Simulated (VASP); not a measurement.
# CsSrF3 (Pm-3m) in VASP: single point with PBEsol

Aim: the single point of CsSrF3 with PBEsol.

Everything below comes from runs of VASP 6.6.1. Logs are shortened: lines on timing, memory, paths and dates and some standing lists are left out, and cuts for length are marked.

**1. The cell of the first run**

It takes space group Pm-3m (No. 221, cubic). Conventional cell: a = 4.763 Å, b = 4.763 Å, c = 4.763 Å, α = 90.00°, β = 90.00°, γ = 90.00°. Within 4.4 Å of Cs (site symmetry m-3m) lie 12 F at 3.37 Å and 8 Sr at 4.13 Å. Within 3.1 Å of Sr (site symmetry m-3m) lie 6 F at 2.38 Å. F (site symmetry 4/mmm) has 2 Sr at 2.38 Å within 3.1 Å.

**2. Single point, PBEsol**

Input file INCAR:

```
SYSTEM = CsSrF3
ALGO = Normal
EDIFF = 1E-6
ENCUT = 600
GGA = PS
GGA_COMPAT = .False.
ISIF = 2
ISMEAR = 0
LASPH = .True.
LCHARG = .True.
LELF = .True.
LREAL = .False.
LVHAR = .True.
LWAVE = .False.
NBANDS = 28
NELM = 120
PREC = Accurate
SIGMA = 0.01
```

Input file KPOINTS:

```
k-points
0
Gamma
  5 5 5
  0 0 0
```

Input file POSCAR:

```
CsSrF3
1.0
    4.7632500000      0.0000000000      0.0000000000
    0.0000000000      4.7632500000      0.0000000000
    0.0000000000      0.0000000000      4.7632500000
Cs Sr F
1 1 3
Direct
    0.0000000000      0.0000000000      0.0000000000
    0.5000000000      0.5000000000      0.5000000000
    0.0000000000      0.5000000000      0.5000000000
    0.5000000000      0.0000000000      0.5000000000
    0.5000000000      0.5000000000      0.0000000000
```

Potentials or basis: VASP PAW PBE potentials, release 64 (Cs_sv, Sr_sv, F).

Command:

```
> cat potpaw_PBE.64/Cs_sv/POTCAR potpaw_PBE.64/Sr_sv/POTCAR potpaw_PBE.64/F/POTCAR > POTCAR
> mpirun -np 1 vasp_std > vasp.out
```

OUTCAR:

```text
SYSTEM = CsSrF3
   EDIFF = 1E-6
   ENCUT = 600
   GGA = PS
   ISIF = 2
   ISMEAR = 0
   LASPH = .True.
   LREAL = .False.
   NELM = 120
   PREC = Accurate

 ion  position               nearest neighbor table
   1  0.000  0.000  0.000-   2 4.13   2 4.13   2 4.13   2 4.13   2 4.13   2 4.13   2 4.13   2 4.13

   2  0.500  0.500  0.500-   3 2.38   4 2.38   5 2.38   5 2.38   4 2.38   3 2.38   1 4.13   1 4.13
                             1 4.13   1 4.13   1 4.13   1 4.13   1 4.13   1 4.13
   3  0.000  0.500  0.500-   2 2.38   2 2.38
   4  0.500  0.000  0.500-   2 2.38   2 2.38
   5  0.500  0.500  0.000-   2 2.38   2 2.38

  LATTYP: Found a simple cubic cell.
 ALAT       =     4.7632500000

  Lattice vectors:

 A1 = (   4.7632500000,   0.0000000000,   0.0000000000)
 A2 = (   0.0000000000,   4.7632500000,   0.0000000000)
 A3 = (   0.0000000000,   0.0000000000,   4.7632500000)

Analysis of symmetry for initial positions (statically):
=====================================================================
 Subroutine PRICEL returns:
 Original cell was already a primitive cell.

 Routine SETGRP: Setting up the symmetry group for a
 simple cubic supercell.

 Subroutine GETGRP returns: Found 48 space group operations
 (whereof 48 operations were pure point group operations)
 out of a pool of 48 trial point group operations.

The static configuration has the point symmetry O_h .

Analysis of symmetry for dynamics (positions and initial velocities):
=====================================================================
 Subroutine PRICEL returns:
 Original cell was already a primitive cell.

 Routine SETGRP: Setting up the symmetry group for a
 simple cubic supercell.

 Subroutine GETGRP returns: Found 48 space group operations
 (whereof 48 operations were pure point group operations)
 out of a pool of 48 trial point group operations.

The dynamic configuration has the point symmetry O_h .

 Subroutine INISYM returns: Found 48 space group operations
 (whereof 48 operations are pure point group operations),
 and found     1 'primitive' translations

----------------------------------------------------------------------------------------

                                     Primitive cell

  volume of cell :     108.0712

  direct lattice vectors                    reciprocal lattice vectors
     4.763250000  0.000000000  0.000000000     0.209940692  0.000000000  0.000000000
     0.000000000  4.763250000  0.000000000     0.000000000  0.209940692  0.000000000
     0.000000000  0.000000000  4.763250000     0.000000000  0.000000000  0.209940692

  length of vectors
     4.763250000  4.763250000  4.763250000     0.209940692  0.209940692  0.209940692

  position of ions in fractional coordinates (direct lattice)
     0.000000000  0.000000000  0.000000000
     0.500000000  0.500000000  0.500000000
     0.000000000  0.500000000  0.500000000
     0.500000000  0.000000000  0.500000000
     0.500000000  0.500000000  0.000000000

  ion indices of the primitive-cell ions
   primitive index   ion index
                 1           1
                 2           2
                 3           3
                 4           4
                 5           5

----------------------------------------------------------------------------------------

 KPOINTS: k-points

Automatic generation of k-mesh.
 Grid dimensions read from file:
 generate k-points for:    5    5    5

 Generating k-lattice:

  Cartesian coordinates                     Fractional coordinates (reciprocal lattice)
     0.041988138  0.000000000  0.000000000     0.200000000  0.000000000  0.000000000
     0.000000000  0.041988138  0.000000000     0.000000000  0.200000000  0.000000000
     0.000000000  0.000000000  0.041988138     0.000000000  0.000000000  0.200000000

  Length of vectors
     0.041988138  0.041988138  0.041988138

  Shift w.r.t. Gamma in fractional coordinates (k-lattice)
     0.000000000  0.000000000  0.000000000

 Subroutine IBZKPT returns following result:
 ===========================================

 Found     10 irreducible k-points:

 Following reciprocal coordinates:
            Coordinates               Weight
  0.000000  0.000000  0.000000      1.000000
  0.200000  0.000000  0.000000      6.000000
  0.400000  0.000000  0.000000      6.000000
  0.200000  0.200000  0.000000     12.000000
  0.400000  0.200000  0.000000     24.000000
  0.400000  0.400000  0.000000     12.000000
  0.200000  0.200000  0.200000      8.000000
  0.400000  0.200000  0.200000     24.000000
  0.400000  0.400000  0.200000     24.000000
  0.400000  0.400000  0.400000      8.000000
   k-points           NKPTS =     10   k-points in BZ     NKDIM =     10   number of bands    NBANDS=     28
   number of dos      NEDOS =    301   number of ions     NIONS =      5
   total plane-waves  NPLWV =  64000
   dimension x,y,z NGX =    40 NGY =   40 NGZ =   40
   dimension x,y,z NGXF=    80 NGYF=   80 NGZF=   80
   ions per type =               1   1   3
   NGX,Y,Z   is equivalent  to a cutoff of  13.96, 13.96, 13.96 a.u.
   NGXF,Y,Z  is equivalent  to a cutoff of  27.92, 27.92, 27.92 a.u.
 SYSTEM =  CsSrF3
   PREC   = accura    normal or accurate (medium, high low for compatibility)
   ISTART =      0    job   : 0-new  1-cont  2-samecut
   ICHARG =      2    charge: 1-file 2-atom 10-const
   ISPIN  =      1    spin polarized calculation?
   LNONCOLLINEAR =      F non collinear calculations
   LSORBIT =      F    spin-orbit coupling
   LASPH  =      T    aspherical Exc in radial PAW
   ENCUT  =  600.0 eV  44.10 Ry    6.64 a.u.   9.51  9.51  9.51*2*pi/ulx,y,z
   NELM   =    120;   NELMIN=  2; NELMDL= -5     # of ELM steps
   EDIFF  = 0.1E-05   stopping-criterion for ELM
   LREAL  =      F    real-space projection
   EDIFFG = 0.1E-04   stopping-criterion for IOM
   NSW    =      0    number of steps for IOM
   IBRION =     -1    ionic relax: 0-MD 1-quasi-New 2-CG
   NFREE  =      0    steps in history (QN), initial steepest desc. (CG)
   ISIF   =      2    stress and relaxation
   ISYM   =      2    0-nonsym 1-usesym 2-fastsym
   POTIM  = 0.5000    time-step for ionic-motion
   TEBEG  =    0.0;   TEEND  =   0.0 temperature during run
   PSTRESS=    0.0 pullay stress
   NELECT =      40.0000    total number of electrons
   NUPDOWN=      -1.0000    fix difference up-down
   EMIN   =  10.00;   EMAX   =-10.00  energy-range for DOS
   EFERMI =   0.00;   METHOD = LEGACY
   ISMEAR =     0;   SIGMA  =   0.01  broadening in eV -4-tet -1-fermi 0-gaus
   EFERMI_NEDOS =   21; number of points for ismear=-14 and -15
   IALGO  =     38    algorithm
   IMIX   =      4    mixing-type and parameters
     AMIX     =   0.40;   BMIX     =  1.00
     AMIX_MAG =   1.60;   BMIX_MAG =  1.00
  volume/ion in A,a.u.               =      21.61       145.86
  Fermi-wavevector in a.u.,A,eV,Ry     =   1.175416  2.221213 18.797834  1.381602
  Thomas-Fermi vector in A             =   2.311797
   LORBIT       =      0    0 simple, 1 ext, 2 COOP (PROOUT), +10 PAW based schemes
   GGA     = PS    functional components
   LHFCALC =     F    Hartree Fock is set to
   AEXX    =    0.0000 exact exchange contribution
   IVDW    =     0    specifies the selected vdW correction
   LEPSILON=     F    determine dielectric tensor
   LRPA    =     F    only Hartree local field effects (RPA)
 non-spin polarized calculation
 Gauss-broadening in eV      SIGMA  =   0.01
  energy-cutoff  :      600.00
  volume of cell :      108.07
 maximum number of plane-waves:      3695
 NGX is ok and might be reduce to    40
   NGX = 19   NGY = 19   NGZ = 19

 number of electron      40.0000009 magnetization

 Free energy of the ion-electron system (eV)
  ---------------------------------------------------
  ext. energy  EPLUGINS =         0.00000000
  ---------------------------------------------------
  free energy    TOTEN  =       -25.70933984 eV

  energy without entropy =      -25.70933984  energy(sigma->0) =      -25.70933984

 E-fermi :  -2.2320     XC(G=0):  -8.7511

 val. band max:       -2.2821593450   @ k =   0.0000   0.0000   0.0000
 cond. band min:       3.9330347636   @ k =   0.0000   0.0000   0.0000
 fundamental gap:      6.2151941086
 Fermi energy:        -2.2320375423

 k-point     1 :       0.0000    0.0000    0.0000
  band No.  band energies     occupation
      1     -32.0795      2.00000
      2     -21.1552      2.00000
      3     -21.0969      2.00000
      4     -21.0969      2.00000
      5     -20.1498      2.00000
      6     -14.3800      2.00000
[... 20 lines left out ...]
     27       9.7481      0.00000
     28       9.7481      0.00000

 k-point     2 :       0.2000    0.0000    0.0000
  band No.  band energies     occupation
      1     -32.0759      2.00000
      2     -21.1924      2.00000
      3     -21.1137      2.00000
      4     -21.0964      2.00000
      5     -20.1651      2.00000
      6     -14.3761      2.00000
[... 20 lines left out ...]
     27       9.1280      0.00000
     28       9.1281      0.00000

 k-point     3 :       0.4000    0.0000    0.0000
  band No.  band energies     occupation
      1     -32.0700      2.00000
      2     -21.2927      2.00000
      3     -21.0955      2.00000
      4     -21.0948      2.00000
      5     -20.1909      2.00000
      6     -14.3698      2.00000
[... 20 lines left out ...]
     27       8.2148      0.00000
     28       8.2148      0.00000

 k-point     4 :       0.2000    0.2000    0.0000
  band No.  band energies     occupation
      1     -32.0723      2.00000
      2     -21.1925      2.00000
      3     -21.1649      2.00000
      4     -21.1009      2.00000
      5     -20.1771      2.00000
      6     -14.3724      2.00000
[... 144 lines left out ...]
     27       8.2702      0.00000
     28       8.9407      0.00000

 k-point     9 :       0.4000    0.4000    0.2000
  band No.  band energies     occupation
      1     -32.0571      2.00000
      2     -21.2711      2.00000
      3     -21.2688      2.00000
      4     -21.1604      2.00000
      5     -20.2047      2.00000
      6     -14.1601      2.00000
[... 20 lines left out ...]
     27       8.4848      0.00000
     28       9.3696      0.00000

 k-point    10 :       0.4000    0.4000    0.4000
  band No.  band energies     occupation
      1     -32.0512      2.00000
      2     -21.2672      2.00000
      3     -21.2672      2.00000
      4     -21.2672      2.00000
      5     -20.1999      2.00000
      6     -13.8249      2.00000
[... 20 lines left out ...]
     27       9.1336      0.00000
     28       9.1336      0.00000

------------------------ aborting loop because EDIFF is reached ----------------------------------------

  FORCE on cell =-STRESS in cart. coord.  units (eV):
  Direction    XX          YY          ZZ          XY          YZ          ZX
  --------------------------------------------------------------------------------------
  -------------------------------------------------------------------------------------
  Total       -0.3766900     -0.3766900     -0.3766900      0.0000000     -0.0000000      0.0000000
  in kB       -5.5845038     -5.5845038     -5.5845038      0.0000000     -0.0000000      0.0000000
  external PRESSURE =      -5.5845038 kB  Pullay stress =       0.0000000 kB

 VOLUME and BASIS-vectors are now :
 -----------------------------------------------------------------------------
  energy-cutoff  :      600.00
  volume of cell :      108.07
      direct lattice vectors                 reciprocal lattice vectors
     4.763250000  0.000000000  0.000000000     0.209940692  0.000000000  0.000000000
     0.000000000  4.763250000  0.000000000     0.000000000  0.209940692  0.000000000
     0.000000000  0.000000000  4.763250000     0.000000000  0.000000000  0.209940692

 POSITION                                       TOTAL-FORCE (eV/Angst)
 -----------------------------------------------------------------------------------
      0.00000      0.00000      0.00000         0.000000      0.000000      0.000000
      2.38163      2.38163      2.38163         0.000000      0.000000      0.000000
      0.00000      2.38163      2.38163         0.000000      0.000000      0.000000
      2.38163      0.00000      2.38163         0.000000      0.000000      0.000000
      2.38163      2.38163      0.00000         0.000000      0.000000      0.000000
 -----------------------------------------------------------------------------------
    total drift:                                0.000000      0.000000     -0.000000

  FREE ENERGIE OF THE ION-ELECTRON SYSTEM (eV)
  ---------------------------------------------------
  free  energy   TOTEN  =       -25.7093398447 eV

  energy  without entropy=      -25.7093398447  energy(sigma->0) =      -25.70933984
```

Run time: 20 s. Hardware: 1 thread of Intel Xeon 6975P-C (Granite Rapids), shared host; peak memory 0.25 GiB.

Results:

| Quantity | Value |
| --- | --- |
| Free energy | -25.7093 eV |
| Pressure | -0.6 GPa |
| Band gap on the k mesh | 6.22 eV |

Caveat: the PAW data sets were made with another functional, which shifts forces and pressure a little; spin-orbit coupling is left out, which moves the levels of the heavy elements.
